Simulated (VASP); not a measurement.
# KNaICl (Pmm2) in VASP: single point with PBEsol

Aim: the single point of KNaICl with PBEsol.

All numbers are computed with VASP 6.6.1; they aren't measurements. Logs are shortened: lines on timing, memory, paths and dates and some standing lists are left out, and cuts for length are marked.

### 1 The cell of the first run

It takes space group Pmm2 (No. 25, orthorhombic). The conventional cell has a = 4.426 Å, b = 6.685 Å, c = 4.426 Å, α = 90.00°, β = 90.00°, γ = 90.00°. Within 4.1 Å of K (site symmetry mm2) lie 4 Cl at 3.12 to 3.14 Å and 2 I at 3.35 Å. Na (site symmetry mm2) has 4 I at 3.12 to 3.14 Å and 2 Cl at 3.34 Å within 4.1 Å. I (site symmetry mm2) has 4 Na at 3.12 to 3.14 Å and 2 K at 3.35 Å within 4.1 Å. Cl (site symmetry mm2) has 4 K at 3.12 to 3.14 Å and 2 Na at 3.34 Å within 4.1 Å.

### 2 Single point, PBEsol (atoms displaced along a vibrational mode)

INCAR reads:

```
SYSTEM = KNaICl
ALGO = Normal
EDIFF = 1E-6
ENCUT = 500
GGA = PS
GGA_COMPAT = .FALSE.
ISIF = 2
ISMEAR = 0
LASPH = .TRUE.
LCHARG = .FALSE.
LREAL = .FALSE.
LWAVE = .FALSE.
NBANDS = 23
NELM = 120
PREC = Accurate
SIGMA = 0.05
```

KPOINTS reads:

```
k-points
0
G
  4 4 2
  0 0 0
```

POSCAR reads:

```
KNaICl
1.0
    4.4261020103      0.0000000000      0.0000000000
    0.0000000000      4.4261020103      0.0000000000
    0.0000000000      0.0000000000      6.6848318089
K Na I Cl
1 1 1 1
Direct
    0.4768193323      0.5000000000      0.5000000000
    0.0072734925      0.0000000000      0.0000000000
    0.5110397246      0.5000000000      0.0000000000
   -0.0186708495      0.0000000000      0.5000000000
```

Potentials or basis: VASP PAW PBE potentials, release 64 (K_sv, Na_pv, I, Cl).

On the command line:

```
> cat potpaw_PBE.64/K_sv/POTCAR potpaw_PBE.64/Na_pv/POTCAR potpaw_PBE.64/I/POTCAR potpaw_PBE.64/Cl/POTCAR > POTCAR
> mpirun -np 1 vasp_std > vasp.out
```

OUTCAR:

```text
SYSTEM = KNaICl
   EDIFF = 1E-6
   ENCUT = 500
   GGA = PS
   ISIF = 2
   ISMEAR = 0
   LASPH = .TRUE.
   LREAL = .FALSE.
   NELM = 120
   PREC = Accurate

 ion  position               nearest neighbor table
   1  0.477  0.500  0.500-   4 3.12   4 3.12   4 3.14   4 3.14   3 3.35   3 3.35
   2  0.007  0.000  0.000-   3 3.12   3 3.12   3 3.14   3 3.14
   3  0.511  0.500  0.000-   2 3.12   2 3.12   2 3.14   2 3.14   1 3.35   1 3.35
   4  0.981  0.000  0.500-   1 3.12   1 3.12   1 3.14   1 3.14

  LATTYP: Found a simple tetragonal cell.
 ALAT       =     4.4261020103
 C/A-ratio  =     1.5103203210

  Lattice vectors:

 A1 = (   4.4261020103,   0.0000000000,   0.0000000000)
 A2 = (   0.0000000000,   4.4261020103,   0.0000000000)
 A3 = (   0.0000000000,   0.0000000000,   6.6848318089)

Analysis of symmetry for initial positions (statically):
=====================================================================
 Subroutine PRICEL returns:
 Original cell was already a primitive cell.

 Routine SETGRP: Setting up the symmetry group for a
 simple tetragonal supercell.

 Subroutine GETGRP returns: Found  4 space group operations
 (whereof  4 operations were pure point group operations)
 out of a pool of 16 trial point group operations.

The static configuration has the point symmetry C_2v.

Analysis of symmetry for dynamics (positions and initial velocities):
=====================================================================
 Subroutine PRICEL returns:
 Original cell was already a primitive cell.

 Routine SETGRP: Setting up the symmetry group for a
 simple tetragonal supercell.

 Subroutine GETGRP returns: Found  4 space group operations
 (whereof  4 operations were pure point group operations)
 out of a pool of 16 trial point group operations.

The dynamic configuration has the point symmetry C_2v.

 Subroutine INISYM returns: Found  4 space group operations
 (whereof  4 operations are pure point group operations),
 and found     1 'primitive' translations

----------------------------------------------------------------------------------------

                                     Primitive cell

[... 80 lines left out ...]
   ICHARG =      2    charge: 1-file 2-atom 10-const
   ISPIN  =      1    spin polarized calculation?
   LNONCOLLINEAR =      F non collinear calculations
   LSORBIT =      F    spin-orbit coupling
   LASPH  =      T    aspherical Exc in radial PAW
   ENCUT  =  500.0 eV  36.75 Ry    6.06 a.u.   8.07  8.07 12.19*2*pi/ulx,y,z
   NELM   =    120;   NELMIN=  2; NELMDL= -5     # of ELM steps
   EDIFF  = 0.1E-05   stopping-criterion for ELM
   LREAL  =      F    real-space projection
   EDIFFG = 0.1E-04   stopping-criterion for IOM
   NSW    =      0    number of steps for IOM
   IBRION =     -1    ionic relax: 0-MD 1-quasi-New 2-CG
   NFREE  =      0    steps in history (QN), initial steepest desc. (CG)
   ISIF   =      2    stress and relaxation
   ISYM   =      2    0-nonsym 1-usesym 2-fastsym
   POTIM  = 0.5000    time-step for ionic-motion
   TEBEG  =    0.0;   TEEND  =   0.0 temperature during run
   PSTRESS=    0.0 pullay stress
   NELECT =      30.0000    total number of electrons
   NUPDOWN=      -1.0000    fix difference up-down
   EMIN   =  10.00;   EMAX   =-10.00  energy-range for DOS
   EFERMI =   0.00;   METHOD = LEGACY
   ISMEAR =     0;   SIGMA  =   0.05  broadening in eV -4-tet -1-fermi 0-gaus
   EFERMI_NEDOS =   21; number of points for ismear=-14 and -15
   IALGO  =     38    algorithm
   IMIX   =      4    mixing-type and parameters
     AMIX     =   0.40;   BMIX     =  1.00
     AMIX_MAG =   1.60;   BMIX_MAG =  1.00
  volume/ion in A,a.u.               =      32.74       220.94
  Fermi-wavevector in a.u.,A,eV,Ry     =   1.001700  1.892938 13.652113  1.003402
  Thomas-Fermi vector in A             =   2.134139
   LORBIT       =      0    0 simple, 1 ext, 2 COOP (PROOUT), +10 PAW based schemes
   GGA     = PS    functional components
   LHFCALC =     F    Hartree Fock is set to
   AEXX    =    0.0000 exact exchange contribution
   IVDW    =     0    specifies the selected vdW correction
   LEPSILON=     F    determine dielectric tensor
   LRPA    =     F    only Hartree local field effects (RPA)
 non-spin polarized calculation
 Gauss-broadening in eV      SIGMA  =   0.05
  energy-cutoff  :      500.00
  volume of cell :      130.96
 maximum number of plane-waves:      3344
   NGX = 17   NGY = 17   NGZ = 25

 number of electron      29.9999996 magnetization

 Free energy of the ion-electron system (eV)
  ---------------------------------------------------
  ext. energy  EPLUGINS =         0.00000000
  ---------------------------------------------------
  free energy    TOTEN  =       -12.50885466 eV

  energy without entropy =      -12.50885466  energy(sigma->0) =      -12.50885466

 E-fermi :  -0.1824     XC(G=0):  -7.7445

 val. band max:       -0.5101437285   @ k =   0.5000   0.0000   0.0000
 cond. band min:       3.5003404722   @ k =   0.0000   0.0000   0.0000
 fundamental gap:      4.0104842007
 Fermi energy:        -0.1823802739

 k-point     1 :       0.0000    0.0000    0.0000
  band No.  band energies     occupation
      1     -27.9961      2.00000
      2     -22.5333      2.00000
      3     -22.5331      2.00000
      4     -22.5275      2.00000
      5     -12.8576      2.00000
      6     -11.6711      2.00000
[... 457 lines left out ...]
     22       8.6596      0.00000
     23       9.6094      0.00000

------------------------ aborting loop because EDIFF is reached ----------------------------------------

  FORCE on cell =-STRESS in cart. coord.  units (eV):
  Direction    XX          YY          ZZ          XY          YZ          ZX
  --------------------------------------------------------------------------------------
  -------------------------------------------------------------------------------------
  Total        0.0431739      0.0642972      0.0402513      0.0000000      0.0000000      0.0000000
  in kB        0.5281998      0.7866276      0.4924444      0.0000000      0.0000000      0.0000000
  external PRESSURE =       0.6024240 kB  Pullay stress =       0.0000000 kB

 VOLUME and BASIS-vectors are now :
 -----------------------------------------------------------------------------
  energy-cutoff  :      500.00
  volume of cell :      130.96
      direct lattice vectors                 reciprocal lattice vectors
     4.426102010  0.000000000  0.000000000     0.225932434  0.000000000  0.000000000
     0.000000000  4.426102010  0.000000000     0.000000000  0.225932434  0.000000000
     0.000000000  0.000000000  6.684831809     0.000000000  0.000000000  0.149592395

 POSITION                                       TOTAL-FORCE (eV/Angst)
 -----------------------------------------------------------------------------------
      2.11045      2.21305      3.34242         0.020386      0.000000      0.000000
      0.03219      0.00000      0.00000        -0.003366      0.000000      0.000000
      2.26191      2.21305      0.00000        -0.030762      0.000000      0.000000
      4.34346      0.00000      3.34242         0.013742      0.000000      0.000000
 -----------------------------------------------------------------------------------
    total drift:                               -0.000423     -0.000000     -0.000001

  FREE ENERGIE OF THE ION-ELECTRON SYSTEM (eV)
  ---------------------------------------------------
  free  energy   TOTEN  =       -12.5088546556 eV

  energy  without entropy=      -12.5088546556  energy(sigma->0) =      -12.50885466
```

stdout:

```text
POSCAR found type information on POSCAR K NaI Cl
 POSCAR found :  4 types and       4 ions
 scaLAPACK will be used
 -----------------------------------------------------------------------------
|                                                                             |
|                                                                             |
|     You enforced a specific xc type in the INCAR file but a different       |
|     I HOPE YOU KNOW WHAT YOU ARE DOING!                                     |
|                                                                             |
 -----------------------------------------------------------------------------

 LDA part: xc-table for (Slater+PW92), standard interpolation
 POSCAR, INCAR and KPOINTS ok, starting setup
 FFT: planning ... GRIDC
 FFT: planning ... GRID_SOFT
 FFT: planning ... GRID
 WAVECAR not read
 entering main loop
```

Wall time 43 s (1 thread of Intel Xeon (Emerald Rapids), shared host); peak memory 0.24 GiB.

What came out:

| Item | Value |
| --- | --- |
| Free energy | -12.5089 eV |
| Pressure | 0.1 GPa |
| Largest force | 0.031 eV/Å |
| Band gap on the k mesh | 4.01 eV (least direct gap 4.05 eV) |

Forces in eV/Å, atoms in the order of the input:
```
K    0.020  0.000  0.000
Na  -0.003  0.000  0.000
I   -0.031  0.000  0.000
Cl   0.014  0.000  0.000
```

Levels at points of the mesh, in eV from the valence-band top:
```tsv
k point	band 11	band 12	band 13	band 14	band 15	band 16	band 17	band 18	band 19	band 20
(0.00, 0.00, 0.00)	-0.50	-0.50	-0.06	-0.04	-0.04	4.01	5.93	6.27	7.71	7.97
(0.50, 0.00, 0.00)	-1.18	-0.85	-0.64	-0.42	0.00	6.23	6.32	7.17	7.56	8.52
(0.00, 0.50, 0.00)	-1.18	-0.84	-0.64	-0.44	0.00	6.22	6.33	7.17	7.57	8.50
(0.50, 0.50, 0.00)	-1.44	-0.69	-0.62	-0.62	-0.20	4.85	5.76	5.77	7.50	9.67
(0.00, 0.00, 0.50)	-0.90	-0.42	-0.42	-0.15	-0.15	4.99	6.20	6.53	6.65	8.73
(0.50, 0.00, 0.50)	-1.43	-0.64	-0.48	-0.44	-0.02	5.59	5.98	8.26	8.30	8.65
(0.00, 0.50, 0.50)	-1.43	-0.64	-0.47	-0.44	-0.02	5.59	5.97	8.13	8.45	8.65
(0.50, 0.50, 0.50)	-1.35	-0.80	-0.79	-0.74	-0.53	5.47	7.17	7.19	7.56	7.59
```

Caveat: the k points lie up to 0.47 Å⁻¹ apart; the cell differs from its parent crystal (atoms displaced along a vibrational mode); the PAW data sets were made with another functional, which shifts forces and pressure a little; spin-orbit coupling is left out, which moves the levels of the heavy elements. A k mesh can miss the band edges.
